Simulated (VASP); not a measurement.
# TiOs (Pm-3m) in VASP: a series of runs

The runs below take TiOs through single point, with LDA.

Program: VASP 6.6.1. These are calculated values, not measurements. Logs are shortened: lines on timing, memory, paths and dates and some standing lists are left out, and cuts for length are marked.

## Step 1: The cell of the first run

The structure is cubic, space group Pm-3m (No. 221). The conventional cell has a = 3.080 Å, b = 3.080 Å, c = 3.080 Å, α = 90.00°, β = 90.00°, γ = 90.00°. Ti (site symmetry m-3m) has 8 Os at 2.67 Å and 6 Ti at 3.08 Å within 3.5 Å. Os (site symmetry m-3m) has 8 Ti at 2.67 Å and 6 Os at 3.08 Å within 3.5 Å.

## Step 2: Single point, LDA

Contents of INCAR:

```
SYSTEM = TiOs
ALGO     = Normal         ! electronic algorithm
EDIFF    = 1E-6           ! SCF threshold, eV
ENCUT    = 600            ! plane-wave cutoff, eV
GGA      = CA             ! functional
GGA_COMPAT= .FALSE.      
ISIF     = 2              ! what is computed and relaxed
ISMEAR   = 0              ! smearing method
LASPH    = .TRUE.         ! aspherical terms in the spheres
LCHARG   = .FALSE.        ! write CHGCAR
LREAL    = .FALSE.        ! projectors in reciprocal space
LWAVE    = .FALSE.        ! write WAVECAR
NBANDS   = 17             ! bands
NELM     = 120            ! most SCF steps
PREC     = Accurate       ! precision mode
SIGMA    = 0.5            ! smearing width, eV
```

Contents of KPOINTS:

```
k-points
0
G
  8 8 8
  0 0 0
```

Contents of POSCAR:

```
TiOs
1.0
    3.0800000000      0.0000000000      0.0000000000
    0.0000000000      3.0800000000      0.0000000000
    0.0000000000      0.0000000000      3.0800000000
Ti Os
1 1
Direct
    0.5000000000      0.5000000000      0.5000000000
    0.0000000000      0.0000000000      0.0000000000
```

Potentials or basis: VASP PAW LDA potentials, release 64 (Ti_sv, Os).

The run is started by

```sh
$ cat potpaw_LDA.64/Ti_sv/POTCAR potpaw_LDA.64/Os/POTCAR > POTCAR
$ mpirun -np 1 vasp_std > vasp.out
```

OUTCAR:

```text
SYSTEM = TiOs
   EDIFF = 1E-6
   ENCUT = 600
   GGA = CA
   ISIF = 2
   ISMEAR = 0
   LASPH = .TRUE.
   LREAL = .FALSE.
   NELM = 120
   PREC = Accurate

 ion  position               nearest neighbor table
   1  0.500  0.500  0.500-   2 2.67   2 2.67   2 2.67   2 2.67   2 2.67   2 2.67   2 2.67   2 2.67

   2  0.000  0.000  0.000-   1 2.67   1 2.67   1 2.67   1 2.67   1 2.67   1 2.67   1 2.67   1 2.67

  LATTYP: Found a simple cubic cell.
 ALAT       =     3.0800000000

  Lattice vectors:

 A1 = (   3.0800000000,   0.0000000000,   0.0000000000)
 A2 = (   0.0000000000,   3.0800000000,   0.0000000000)
 A3 = (   0.0000000000,   0.0000000000,   3.0800000000)

Analysis of symmetry for initial positions (statically):
=====================================================================
 Subroutine PRICEL returns:
 Original cell was already a primitive cell.

 Routine SETGRP: Setting up the symmetry group for a
 simple cubic supercell.

 Subroutine GETGRP returns: Found 48 space group operations
 (whereof 48 operations were pure point group operations)
 out of a pool of 48 trial point group operations.

The static configuration has the point symmetry O_h .

Analysis of symmetry for dynamics (positions and initial velocities):
=====================================================================
 Subroutine PRICEL returns:
 Original cell was already a primitive cell.

 Routine SETGRP: Setting up the symmetry group for a
 simple cubic supercell.

 Subroutine GETGRP returns: Found 48 space group operations
 (whereof 48 operations were pure point group operations)
 out of a pool of 48 trial point group operations.

The dynamic configuration has the point symmetry O_h .

 Subroutine INISYM returns: Found 48 space group operations
 (whereof 48 operations are pure point group operations),
 and found     1 'primitive' translations

----------------------------------------------------------------------------------------

                                     Primitive cell

  volume of cell :      29.2181

  direct lattice vectors                    reciprocal lattice vectors
     3.080000000  0.000000000  0.000000000     0.324675325  0.000000000  0.000000000
     0.000000000  3.080000000  0.000000000     0.000000000  0.324675325  0.000000000
     0.000000000  0.000000000  3.080000000     0.000000000  0.000000000  0.324675325

  length of vectors
[... 80 lines left out ...]
   ENCUT  =  600.0 eV  44.10 Ry    6.64 a.u.   6.15  6.15  6.15*2*pi/ulx,y,z
   NELM   =    120;   NELMIN=  2; NELMDL= -5     # of ELM steps
   EDIFF  = 0.1E-05   stopping-criterion for ELM
   LREAL  =      F    real-space projection
   EDIFFG = 0.1E-04   stopping-criterion for IOM
   NSW    =      0    number of steps for IOM
   IBRION =     -1    ionic relax: 0-MD 1-quasi-New 2-CG
   NFREE  =      0    steps in history (QN), initial steepest desc. (CG)
   ISIF   =      2    stress and relaxation
   ISYM   =      2    0-nonsym 1-usesym 2-fastsym
   POTIM  = 0.5000    time-step for ionic-motion
   TEBEG  =    0.0;   TEEND  =   0.0 temperature during run
   PSTRESS=    0.0 pullay stress
   NELECT =      20.0000    total number of electrons
   NUPDOWN=      -1.0000    fix difference up-down
   EMIN   =  10.00;   EMAX   =-10.00  energy-range for DOS
   EFERMI =   0.00;   METHOD = LEGACY
   ISMEAR =     0;   SIGMA  =   0.50  broadening in eV -4-tet -1-fermi 0-gaus
   EFERMI_NEDOS =   21; number of points for ismear=-14 and -15
   IALGO  =     38    algorithm
   IMIX   =      4    mixing-type and parameters
     AMIX     =   0.40;   BMIX     =  1.00
     AMIX_MAG =   1.60;   BMIX_MAG =  1.00
  volume/ion in A,a.u.               =      14.61        98.59
  Fermi-wavevector in a.u.,A,eV,Ry     =   1.442782  2.726463 28.322167  2.081621
  Thomas-Fermi vector in A             =   2.561264
   LORBIT       =      0    0 simple, 1 ext, 2 COOP (PROOUT), +10 PAW based schemes
   GGA     = CA    functional components
   LHFCALC =     F    Hartree Fock is set to
   AEXX    =    0.0000 exact exchange contribution
   IVDW    =     0    specifies the selected vdW correction
   LEPSILON=     F    determine dielectric tensor
   LRPA    =     F    only Hartree local field effects (RPA)
 non-spin polarized calculation
 Gauss-broadening in eV      SIGMA  =   0.50
  energy-cutoff  :      600.00
  volume of cell :       29.22
 maximum number of plane-waves:       992
 NGX is ok and might be reduce to    28
   NGX = 13   NGY = 13   NGZ = 13

 number of electron      19.9999996 magnetization

 Free energy of the ion-electron system (eV)
  ---------------------------------------------------
  ext. energy  EPLUGINS =         0.00000000
  ---------------------------------------------------
  free energy    TOTEN  =       -22.68692482 eV

  energy without entropy =      -22.61688215  energy(sigma->0) =      -22.65190348

 E-fermi :   9.3325     XC(G=0): -13.3151

 val. band max:        9.1952195247   @ k =   0.5000   0.1250   0.0000
 cond. band min:       9.4585324550   @ k =   0.3750   0.1250   0.0000
 fundamental gap:      0.2633129303
 Fermi energy:         9.3325185187

 k-point     1 :       0.0000    0.0000    0.0000
  band No.  band energies     occupation
      1     -47.0391      2.00000
      2     -23.5658      2.00000
      3     -23.5658      2.00000
      4     -23.5658      2.00000
      5       0.8062      2.00000
      6       3.9753      2.00000
[... 457 lines left out ...]
      4     -23.5709      2.00000
      5       4.2165      2.00000
      6       4.3770      2.00000
[... 9 lines left out ...]
     16      14.1494      0.00000
     17      18.1693      0.00000

 [... further k-points ...]

------------------------ aborting loop because EDIFF is reached ----------------------------------------

  FORCE on cell =-STRESS in cart. coord.  units (eV):
  Direction    XX          YY          ZZ          XY          YZ          ZX
  --------------------------------------------------------------------------------------
  -------------------------------------------------------------------------------------
  Total       -1.8101074     -1.8101074     -1.8101074     -0.0000000     -0.0000000      0.0000000
  in kB      -99.2573752    -99.2573752    -99.2573752     -0.0000000     -0.0000000      0.0000000
  external PRESSURE =     -99.2573752 kB  Pullay stress =       0.0000000 kB

 VOLUME and BASIS-vectors are now :
 -----------------------------------------------------------------------------
  energy-cutoff  :      600.00
  volume of cell :       29.22
      direct lattice vectors                 reciprocal lattice vectors
     3.080000000  0.000000000  0.000000000     0.324675325  0.000000000  0.000000000
     0.000000000  3.080000000  0.000000000     0.000000000  0.324675325  0.000000000
     0.000000000  0.000000000  3.080000000     0.000000000  0.000000000  0.324675325

 POSITION                                       TOTAL-FORCE (eV/Angst)
 -----------------------------------------------------------------------------------
      1.54000      1.54000      1.54000         0.000000      0.000000      0.000000
      0.00000      0.00000      0.00000         0.000000      0.000000      0.000000
 -----------------------------------------------------------------------------------
    total drift:                                0.000000      0.000000      0.000000

  FREE ENERGIE OF THE ION-ELECTRON SYSTEM (eV)
  ---------------------------------------------------
  free  energy   TOTEN  =       -22.6869248158 eV

  energy  without entropy=      -22.6168821513  energy(sigma->0) =      -22.65190348
```

OSZICAR:

```text
N       E                     dE             d eps       ncg     rms          rms(c)
DAV:   1     0.187949358388E+03    0.18795E+03   -0.11254E+04  1214   0.149E+03
DAV:   2    -0.809992353315E+01   -0.19605E+03   -0.18800E+03  1258   0.405E+02
DAV:   3    -0.242178627049E+02   -0.16118E+02   -0.15808E+02  1899   0.106E+02
DAV:   4    -0.248607694577E+02   -0.64291E+00   -0.63966E+00  1411   0.168E+01
DAV:   5    -0.248789943557E+02   -0.18225E-01   -0.18219E-01  1571   0.245E+00    0.190E+01
DAV:   6    -0.234059908657E+02    0.14730E+01   -0.92280E+00  1270   0.313E+01    0.126E+01
DAV:   7    -0.229411995271E+02    0.46479E+00   -0.57217E+00  1665   0.187E+01    0.453E+00
DAV:   8    -0.226872071170E+02    0.25399E+00   -0.11285E+00  1307   0.101E+01    0.133E+00
DAV:   9    -0.226860730986E+02    0.11340E-02   -0.61826E-02  1330   0.303E+00    0.374E-01
DAV:  10    -0.226868512718E+02   -0.77817E-03   -0.30542E-03  1633   0.502E-01    0.186E-01
DAV:  11    -0.226869490513E+02   -0.97780E-04   -0.49256E-04  1331   0.194E-01    0.400E-02
DAV:  12    -0.226869248686E+02    0.24183E-04   -0.69054E-05  1499   0.633E-02    0.159E-02
DAV:  13    -0.226869248158E+02    0.52821E-07   -0.87757E-06  1216   0.273E-02
   1 F= -.22686925E+02 E0= -.22651903E+02  d E =-.700427E-01
```

stdout:

```text
POSCAR found type information on POSCAR TiOs
 POSCAR found :  2 types and       2 ions
 scaLAPACK will be used
 LDA part: xc-table for (Slater(with rela. corr.)+CA(PZ))
 , standard interpolation
 POSCAR, INCAR and KPOINTS ok, starting setup
 FFT: planning ... GRIDC
 FFT: planning ... GRID_SOFT
 FFT: planning ... GRID
 WAVECAR not read
 entering main loop
```

It took 17 s on 1 thread of AMD EPYC 7R13 (Zen 3), shared host; peak memory 0.13 GiB.

What came out:

| Quantity | Value |
| --- | --- |
| Free energy | -22.6869 eV |
| Pressure | -9.9 GPa |
| Band gap on the k mesh | zero (bands 10 and 11 overlap by 1.38 eV) |

Caveat: the cell stands under tension; so wide a smearing shifts energies and pressures; spin-orbit coupling is left out, which moves the levels of the heavy elements.

## Step 3: Single point, LDA

Contents of INCAR:

```
SYSTEM = TiOs
PREC = Accurate ; ENCUT = 600
EDIFF = 1E-6 ; ISMEAR = 0
SIGMA = 0.3 ; LREAL = .False.
LASPH = .True. ; NELM = 120
ALGO = Normal ; ISIF = 2
LWAVE = .False. ; LCHARG = .False.
NBANDS = 17 ; GGA_COMPAT = .False.
```

Contents of KPOINTS:

```
regular mesh
0
Gamma
  8 8 8
  0 0 0
```

POSCAR is that of step 2.

Potentials or basis: VASP PAW LDA potentials, release 64 (Ti_sv, Os).

The run is started by

```sh
$ cat potpaw_LDA.64/Ti_sv/POTCAR potpaw_LDA.64/Os/POTCAR > POTCAR
$ mpirun -np 1 vasp_std > vasp.out
```

It took 17 s on 1 thread of AMD EPYC 7R13 (Zen 3), shared host; peak memory 0.13 GiB.

It converged, with:

```
Free energy            : -22.6656 eV
Pressure               : -10.0 GPa
Band gap on the k mesh : zero (bands 10 and 11 overlap by 1.39 eV)
```

Levels at points of the mesh, in eV from the Fermi level:
| k point | band 6 | band 7 | band 8 | band 9 | band 10 | band 11 | band 12 | band 13 | band 14 | band 15 |
| --- | --- | --- | --- | --- | --- | --- | --- | --- | --- | --- |
| (0.00, 0.00, 0.00) | -5.39 | -5.39 | -1.46 | -1.46 | -1.46 | 1.69 | 1.69 | 3.55 | 3.55 | 3.55 |
| (0.50, 0.00, 0.00) | -3.78 | -3.45 | -1.75 | -1.75 | -1.00 | -0.23 | 0.54 | 0.54 | 1.81 | 1.82 |
| (0.50, 0.50, 0.00) | -5.41 | -3.28 | -3.28 | 0.90 | 0.90 | 0.96 | 1.04 | 2.00 | 2.77 | 4.10 |
| (0.50, 0.50, 0.50) | -3.75 | -3.75 | -1.65 | -1.65 | -1.65 | 1.15 | 1.15 | 2.84 | 2.84 | 6.59 |

Caveat: the cell stands under tension; so wide a smearing shifts energies and pressures; spin-orbit coupling is left out, which moves the levels of the heavy elements.

The gap in the log of VASP goes by the Fermi energy; the results here count the filled bands.